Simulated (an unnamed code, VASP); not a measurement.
## Cross-check of Al2O3 (glassy Al2O3) between VASP and the unnamed code

Aim: how closely do two programs agree when they are given the same cell, functional and k mesh? The cell is taken from a series of runs on this material, whose earlier steps may have relaxed, scaled, displaced or heated it; both programs get it as it stands.

Method: plane waves, with VASP 6.6.1 beside it; PBE, in the unnamed code.

### 1. Starting point

The cell holds 200 atoms: 80 Al and 120 O. Cell: a = 13.046 Å, b = 13.046 Å, c = 13.046 Å, α = 90.0°, β = 90.0°, γ = 90.0°. As first built, before any earlier steps moved the atoms or strained the cell (in the runner's words): 200 atoms (80 Al, 120 O) placed at random at 3.05 g/cm^3, melted at 4500 K for 20 ps at fixed volume with the Morse and Coulomb pair potential with partial charges (Pedone, Malavasi, Menziani, Cormack and Segre, J. Phys. Chem. B 110, 11780 (2006)). Quenched from 4500 K to 300 K at 20 K/ps and fixed volume, held 5 ps. The density is a measured one.

### 2. The unnamed code: single point, PBE

The unnamed code runs on its default PAW (the set named soft_2) files.

A single point takes one fixed geometry, so differences don't come from the geometry; what else differs is listed under the comparison.

The input, input.yaml:

```yaml
crystal:
  lattice:
    - [13.0461, 0.0, 0.0]
    - [0.0, 13.0461, 0.0]
    - [0.0, 0.0, 13.0461]
  atoms:
    - { symbol: Al, position: [0.15106, 0.63887, 0.5013] }
    - { symbol: Al, position: [0.39314, 0.05399, 0.30437] }
    - { symbol: Al, position: [0.7885, 0.14445, 0.74112] }
    - { symbol: Al, position: [0.4402, 0.57524, 0.72538] }
    - { symbol: Al, position: [0.92389, 0.60535, 0.44542] }
    - { symbol: Al, position: [0.09024, 0.24042, 0.37995] }
    - { symbol: Al, position: [0.39214, 0.88875, 0.49322] }
    - { symbol: Al, position: [0.94109, 0.84096, 0.73478] }
    - { symbol: Al, position: [0.23726, 0.13577, 0.95976] }
    - { symbol: Al, position: [0.21748, 0.44556, 0.41294] }
    - { symbol: Al, position: [0.62772, 0.7859, 0.19081] }
    - { symbol: Al, position: [0.52428, 0.76088, 0.55255] }
    - { symbol: Al, position: [0.27048, 0.4386, 0.64388] }
    - { symbol: Al, position: [0.93606, 0.19488, 0.98872] }
    - { symbol: Al, position: [0.44813, 0.90109, 0.12405] }
    - { symbol: Al, position: [0.87894, 0.10195, 0.17452] }
    - { symbol: Al, position: [0.67193, 0.54306, 0.78689] }
    - { symbol: Al, position: [0.51115, 0.61312, 0.09512] }
    - { symbol: Al, position: [0.81348, 0.36488, 0.85636] }
    - { symbol: Al, position: [0.34532, 0.29359, 0.23114] }
    - { symbol: Al, position: [0.82756, 0.51056, 0.25726] }
    - { symbol: Al, position: [0.47866, 0.70347, 0.32443] }
    - { symbol: Al, position: [0.85559, 0.72509, 0.24928] }
    - { symbol: Al, position: [0.48207, 0.17513, 0.56916] }
    - { symbol: Al, position: [0.09003, 0.62307, 0.72841] }
    - { symbol: Al, position: [0.85685, 0.58643, 0.05376] }
    - { symbol: Al, position: [0.73461, 0.75051, 0.64111] }
    - { symbol: Al, position: [0.15872, 0.8755, 0.45036] }
    - { symbol: Al, position: [0.836, 0.53543, 0.6682] }
    - { symbol: Al, position: [0.23205, 0.67324, 0.31181] }
[... 164 atom lines left out ...]
    - { symbol: O, position: [0.45503, 0.29627, 0.14516] }
    - { symbol: O, position: [0.67042, 0.36148, 0.89113] }
    - { symbol: O, position: [0.63496, 0.6194, 0.88427] }
    - { symbol: O, position: [0.39713, 0.4869, 0.6265] }
    - { symbol: O, position: [0.86113, 0.26152, 0.77457] }
    - { symbol: O, position: [0.08492, 0.05415, 0.46565] }
kpoints:
  mp_grid: { grid: [1, 1, 1] }
hamiltonian:
  xc: pbe
scf:
  occupations: { method: fixed }
output:
  forces: true
  stress: true
  populations: true
  dos:
    method: { smearing: { sigma: 0.15 } }
    de: 0.1
    projected: { site_lists: { Al: [Al], O: [O] } }
  eigenvalues: true
```

Launch:

```sh
$ dft run input.yaml --threads 4 --pin off --max-ram 8192MiB --backend cpu --events-out ev --progress --plain --runs-dir out
```

Numbers of over 12 decimals in the logs are rounded to 6 here.

Output:

```text
Engine: dft, aarch64-unknown-linux-gnu
Pseudopotentials: kind: paw
Pseudopotential: Al, paw, valence charge 3, recommended cutoff 420 eV (normal), Al.paw
Pseudopotential: O, paw, valence charge 6, recommended cutoff 420 eV (normal), O.paw
Functional definition: PBE
  parameter kappa = 0.804
  parameter beta = 0.066725
  exchange = pbe_x(kappa = kappa, mu = beta*pi^2/3)
  correlation = pbe_c(beta = beta)
Crystal: 200 atoms, lattice volume = 2220.456 Å³
Basis set: ecut = 420 eV, 43507 PW (Γ), exchange–correlation on 180×180×180 points (8 copies of the dense FFT grid, shifted against one another)
Bands: 680, of which v1, the nominal top of the filled ones, is band 480 counted from 1 (479 counted from 0)
Symmetry: 1 space group operations
Space group: P1 (ITA 1), of the structure as read, at distance tolerance 1.3e-4 Å
k-points: 1
Non-local potential: Al, projectors of the file, l = 0: 2, l = 1: 2, l = 2: 1
Non-local potential: O, projectors of the file, l = 0: 2, l = 1: 2, l = 2: 1
PAW form: soft (Blöchl's): semilocal exchange-correlation on the pseudo side does not see the compensation charge
PAW one-centre angular grid: Al, 110 points (default); XC on 64 Gauss nodes
PAW one-centre angular grid: O, 110 points (default); XC on 64 Gauss nodes
Initial density: superposition of atomic densities (neutral atoms: chi_scale 0, normalization atom), corrected by the library's trained network
Initial wavefunctions: pseudopotential atomic-orbital guess
Functional: x = pbe(κ = 0.804, μ = 0.219515), c = pbe(β = 0.066725)
SCF iter   1: F=—  HF=-111351.915833 eV  |F-HF|=—  |Δ(HF+E_count)|=         —  Δρ=2.41e-3  dr2=2.34e-1  ethr=1.77e-3  ⟨swp⟩=5.0  Hψ=2460  notcnv=0  defer=196
preconditioner: auto → Resta (q_TF=auto, 2.372 Å⁻¹)  ε∞=3.5  [insulator: Δε(μ)=3.298 eV  Ē_g=15.572 eV  n_scr=484 (ndim 8)  ℏωp=24.4 eV  f_vac=0.037  ε∞_Penn≈3.5]
SCF iter   2: F=—  HF=-111351.885190 eV  |F-HF|=—  |Δ(HF+E_count)|=   3.06e-2  Δρ=1.31e-3  dr2=5.68e-2  ethr=2.43e-5  ⟨swp⟩=2.0  Hψ=1264  notcnv=0  defer=198
SCF iter   3: F=—  HF=-111351.885279 eV  |F-HF|=—  |Δ(HF+E_count)|=   8.92e-5  Δρ=6.13e-4  dr2=1.39e-2  ethr=5.92e-6  ⟨swp⟩=3.0  Hψ=882  notcnv=0  defer=198
SCF iter   4: F=—  HF=-111351.883638 eV  |F-HF|=—  |Δ(HF+E_count)|=   1.64e-3  Δρ=1.88e-4  dr2=7.89e-4  ethr=1.45e-6  ⟨swp⟩=2.0  Hψ=883  notcnv=0  defer=198
SCF iter   5: F=—  HF=-111351.883790 eV  |F-HF|=—  |Δ(HF+E_count)|=   1.52e-4  Δρ=1.20e-4  dr2=2.47e-4  ethr=8.22e-8  ⟨swp⟩=2.0  Hψ=885  notcnv=0  defer=198
SCF iter   6: F=—  HF=-111351.883748 eV  |F-HF|=—  |Δ(HF+E_count)|=   4.25e-5  Δρ=2.74e-5  dr2=1.60e-5  ethr=2.57e-8  ⟨swp⟩=2.0  Hψ=967  notcnv=0  defer=194
SCF iter   7: F=—  HF=-111351.884999 eV  |F-HF|=—  |Δ(HF+E_count)|=   1.25e-3  Δρ=1.21e-5  dr2=2.59e-6  ethr=1.67e-9  ⟨swp⟩=2.0  Hψ=1160  notcnv=0  defer=192
SCF iter   8: F=—  HF=-111351.885001 eV  |F-HF|=—  |Δ(HF+E_count)|=   1.85e-6  Δρ=7.41e-6  dr2=9.75e-7  ethr=2.69e-10  ⟨swp⟩=2.0  Hψ=966  notcnv=0  defer=192
SCF iter   9: F=-111351.885001 eV  HF=-111351.885001 eV  |F-HF|=1.04e-8  |Δ(HF+E_count)|=   6.63e-8  Δρ=1.75e-6  dr2=5.50e-8  ethr=1.04e-11  ⟨swp⟩=18.0  Hψ=4682  notcnv=0
SCF 1 converged in 9 iterations: F = -111351.885001 eV  dr2 = 5.50e-8
  greatest PAW one-centre occupation: 0.866 electrons in one spin orbital (limit 2), on the O atom at site 121 (counted from 0), in its partial waves of l = 0
SCF converged after 9 iterations
Free energy (F): -111351.885001 eV
Harris-Foulkes:  -111351.885001 eV  (|F-HF|=1.04e-8)
Internal energy: -111351.885001 eV  (E = F + TS)
E sigma→0 (E₀):  -111351.885001 eV
Fermi energy:    5.335806 eV
--- Per-component energies (eV) ---
  E_band       = -1630.283808
  E_kinetic    = 23440.512844
  E_local      = -52110.569006  (includes V_loc(G=0)·N_el)
  E_nonlocal   = 6542.791668
  E_hartree    = 19490.550881
  E_xc         = -12177.183021
  E_vxc        = -13803.183221  (∫ρ·V_xc dr)
  E_paw        = -56451.259915  (= ΣΔE_a)
  E_vpaw       = -4681.227150  (= ΣTr[D̂ρ^β])
  E_aug_tail   = 0.302584  (compensation charges beyond the density's cutoff)
  E_ewald      = -40087.031038
  E_smearing   = -0.000000  (= −TS)
  E_closure    = 0.000000  (closes the sum)
  Σ components = -111351.885001   (vs F -111351.885001, Δ=0.00e0)
--- Forces (eV/Å), atoms counted from 1 ---
  atom   1  Al     0.01071099    -0.83355695     1.24217115
  atom   2  Al    -0.42835529     0.06938248    -0.68620705
  atom   3  Al    -1.09730153     0.08614239    -0.20386089
  atom   4  Al     1.88733799     0.31233044     0.10007692
  atom   5  Al     0.60242157     0.05169470    -0.69321722
  atom   6  Al    -0.15243244     0.93600080    -0.28366696
  atom   7  Al    -0.86157138     1.36469552     0.68728661
  atom   8  Al    -1.75888251     1.78108596    -0.01252322
  atom   9  Al     0.87556019     0.40629365    -0.76407679
  atom  10  Al     1.40517180    -0.55070401    -0.24609584
[...]
--- Löwdin populations: 200 sites ---
  site symbol       q [e]
     0     Al      1.6482
     1     Al      1.6423
     2     Al      1.6419
     3     Al      1.6270
     4     Al      1.6821
     5     Al      1.5957
     6     Al      1.6487
     7     Al      1.6241
     8     Al      1.6255
     9     Al      1.6779
    10     Al      1.6728
    11     Al      1.6184
    12     Al      1.6174
    13     Al      1.6735
    14     Al      1.6587
    15     Al      1.6424
    16     Al      1.6283
    17     Al      1.6102
    18     Al      1.5910
    19     Al      1.6080
    20     Al      1.6093
    21     Al      1.6989
    22     Al      1.6357
    23     Al      1.6451
[...]
192      O      6.8390
   193      O      6.8365
   194      O      6.8303
   195      O      6.8163
   196      O      6.8793
   197      O      6.8280
   198      O      6.8386
   199      O      6.8191
  spilling = 0.008385 (of n_electrons = 960.000000)
```

Run time: 85 s. Hardware: 4 threads of Arm Neoverse V2, shared host; peak memory 3.6 GiB.

In the SCF lines HF is the Harris–Foulkes energy and dr2 the Hartree energy of the density residual, in eV; the loop may stop once dr2 is under the threshold and the program's other checks hold. Hψ counts applications of the Hamiltonian.

### 3. VASP: single point, PBE

The same cell, functional and mesh now go to VASP, with its own data sets.

Lines of VASP's logs that name or quote its potential files are left out.

The input, INCAR:

```
SYSTEM = Al2O3
PREC = Accurate
ENCUT = 600
EDIFF = 1E-06
NELM = 120
ISMEAR = 0
SIGMA = 0.01
LREAL = Auto
ALGO = Normal
GGA = PE
NBANDS = 620
LORBIT = 11
LWAVE = .FALSE.
LCHARG = .FALSE.
ISIF = 2
LASPH = .TRUE.
GGA_COMPAT = .FALSE.
EFERMI = MIDGAP
```

The input, POSCAR:

```
Al2O3
1.0
   13.0461000000      0.0000000000      0.0000000000
    0.0000000000     13.0461000000      0.0000000000
    0.0000000000      0.0000000000     13.0461000000
Al O
80 120
Direct
    0.1510600000      0.6388700000      0.5013000000
    0.3931400000      0.0539900000      0.3043700000
    0.7885000000      0.1444500000      0.7411200000
    0.4402000000      0.5752400000      0.7253800000
    0.9238900000      0.6053500000      0.4454200000
    0.0902400000      0.2404200000      0.3799500000
    0.3921400000      0.8887500000      0.4932200000
    0.9410900000      0.8409600000      0.7347800000
    0.2372600000      0.1357700000      0.9597600000
    0.2174800000      0.4455600000      0.4129400000
    0.6277200000      0.7859000000      0.1908100000
    0.5242800000      0.7608800000      0.5525500000
    0.2704800000      0.4386000000      0.6438800000
    0.9360600000      0.1948800000      0.9887200000
    0.4481300000      0.9010900000      0.1240500000
    0.8789400000      0.1019500000      0.1745200000
    0.6719300000      0.5430600000      0.7868900000
    0.5111500000      0.6131200000      0.0951200000
    0.8134800000      0.3648800000      0.8563600000
    0.3453200000      0.2935900000      0.2311400000
    0.8275600000      0.5105600000      0.2572600000
    0.4786600000      0.7034700000      0.3244300000
    0.8555900000      0.7250900000      0.2492800000
    0.4820700000      0.1751300000      0.5691600000
    0.0900300000      0.6230700000      0.7284100000
    0.8568500000      0.5864300000      0.0537600000
    0.7346100000      0.7505100000      0.6411100000
    0.1587200000      0.8755000000      0.4503600000
    0.8360000000      0.5354300000      0.6682000000
    0.2320500000      0.6732400000      0.3118100000
[... 164 atom lines left out ...]
    0.4550300000      0.2962700000      0.1451600000
    0.6704200000      0.3614800000      0.8911300000
    0.6349600000      0.6194000000      0.8842700000
    0.3971300000      0.4869000000      0.6265000000
    0.8611300000      0.2615200000      0.7745700000
    0.0849200000      0.0541500000      0.4656500000
```

The input, KPOINTS:

```
Automatic mesh
0
Gamma
1 1 1
0 0 0
```

The projector-augmented-wave data sets are Al and O (PBE family, release 64).

Launch:

```sh
$ export OMP_NUM_THREADS=3
$ mpirun -np 1 vasp_gam
```

Output:

```text
[banner, memory and clock lines left out]
running    1 mpi-ranks, on    1 nodes
[...]
Offloading initialized ...    1 GPUs detected
[...]
LDA part: xc-table for (Slater+PW92), standard interpolation
 POSCAR, INCAR and KPOINTS ok, starting setup
[...]
entering main loop
       N       E                     dE             d eps       ncg     rms          rms(c)
DAV:   1     0.883052659026E+04    0.88305E+04   -0.60822E+05  1256   0.171E+03
DAV:   2    -0.870931862788E+03   -0.97015E+04   -0.93330E+04  1540   0.381E+02
DAV:   3    -0.165927239050E+04   -0.78834E+03   -0.78244E+03  1456   0.113E+02
DAV:   4    -0.167418738771E+04   -0.14915E+02   -0.14852E+02  1456   0.170E+01
[...]
DAV:  16    -0.145607529470E+04   -0.10535E-04   -0.95485E-05  1360   0.220E-02    0.156E-02
DAV:  17    -0.145607529342E+04    0.12856E-05   -0.44983E-05  1488   0.123E-02    0.724E-03
DAV:  18    -0.145607529379E+04   -0.37386E-06   -0.73865E-06  1408   0.437E-03
   1 F= -.14560753E+04 E0= -.14560753E+04  d E =0.000000E+00
```

Parts of OUTCAR (step 3):

```text
  FREE ENERGIE OF THE ION-ELECTRON SYSTEM (eV)
  ---------------------------------------------------
  free  energy   TOTEN  =     -1456.0752937918 eV

  energy  without entropy=    -1456.0752937918  energy(sigma->0) =    -1456.07529379
```

The run ends at a pressure of 3.75 GPa, with forces up to 4.8 eV/Å.

### 4. Side by side

Known differences besides the potentials themselves: fixed occupations in the unnamed code, narrow Gaussian smearing in VASP; the cutoff is 420 eV in the unnamed code and 600 eV in VASP (PREC = Accurate, projectors in real space). Total energies have different zeros and are not compared.

The two programs side by side:

| quantity | unnamed code | VASP | difference |
| --- | --- | --- | --- |
| pressure (GPa) | 4.02 | 3.75 | +0.27 |
| gap on the k mesh (eV) | 3.221 | 3.207 | +0.014 |

Forces on 7 of the 200 atoms, those with the largest forces and the largest differences (eV/Å; atoms numbered as in POSCAR):

| atom | unnamed code x, y, z | VASP x, y, z |
| --- | --- | --- |
| Al26 | -2.710, 0.159, -1.325 | -2.739, 0.165, -1.331 |
| Al41 | 3.385, 0.348, -1.271 | 3.472, 0.333, -1.270 |
| O94 | -2.596, -1.174, -0.498 | -2.620, -1.187, -0.507 |
| O100 | 2.373, -1.793, 0.085 | 2.401, -1.815, 0.078 |
| O132 | 2.834, 0.279, -0.880 | 2.917, 0.276, -0.885 |
| O151 | -4.585, 0.785, 0.526 | -4.678, 0.805, 0.532 |
| O174 | -1.403, 3.036, 1.564 | -1.434, 3.095, 1.603 |

The forces differ by 16 meV/Å r.m.s., which is 1.7 % of the r.m.s. force of 0.956 eV/Å (both taken over all components). A gap on the mesh is an upper bound, since the band edges may lie between its points.

### 5. What came out

| Property | Result |
| --- | --- |
| r.m.s. force difference (single point, PBE) | 1.7 % of the r.m.s. force |

In words: The r.m.s. force difference is 1.7 % of the r.m.s. force (single point, PBE), within the 3 % picked in this series as the mark of a large difference. How closely two codes agree says nothing of how well the functional describes the real material.

[Lines on the potential files, build, host, timing and source positions are cut from VASP's logs without a mark.]

[Logs are printed without paths, hosts, clocks, repeated set-up lines and the standing remarks that a program may print on its own settings, such as how far it seeks lower states.]

[Hosts, paths, dates, database ids (printed as entryN), source tags and the programs' standing remarks are cut or masked in the printed files.]

[VASP runs that did not converge can be left out without a line of their own.]
